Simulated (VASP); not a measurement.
The cell holds one Mo (bcc) (100) slab, with vacuum along c, ions free to move until forces fall under 0.03 eV/Å, no reconstruction beyond this cell, dipole correction on.

Here is the system:

```
Mo
1.0
    3.16402     0.00000     0.00000
    0.00000     3.16402     0.00000
    0.00000     0.00000    24.55885
Mo
6
Direct
  0.50000   0.00000   0.34549
  0.00000   0.50000   0.40141
  0.50000   0.00000   0.46946
  0.00000   0.50000   0.53054
  0.50000   0.00000   0.59859
  0.00000   0.50000   0.65451
```

Method: PBE GGA, VASP's PBE PAW potentials (set 64) (plane waves; VASP 6.6.1). Numerical set-up: 400 eV cut-off, 9×9×1 Γ-centred mesh, first-order Methfessel-Paxton smearing of 0.10 eV, potentials Mo_sv.

Slab and bulk use different k-meshes, so the surface energy is good to a few per cent at best.

The surface energy is 3.14 J/m², the work function is 3.83 eV and the band gap (on the k-mesh) is none (metal, semimetal or under 0.01 eV).

Measured: work function 4.45 eV (computed value off by -0.62 eV), as given by Richard Tran et al., Surface Science (2019), arXiv:1902.07811.

The cell is a thin slab with vacuum, built from Mo (bcc): (100) face.
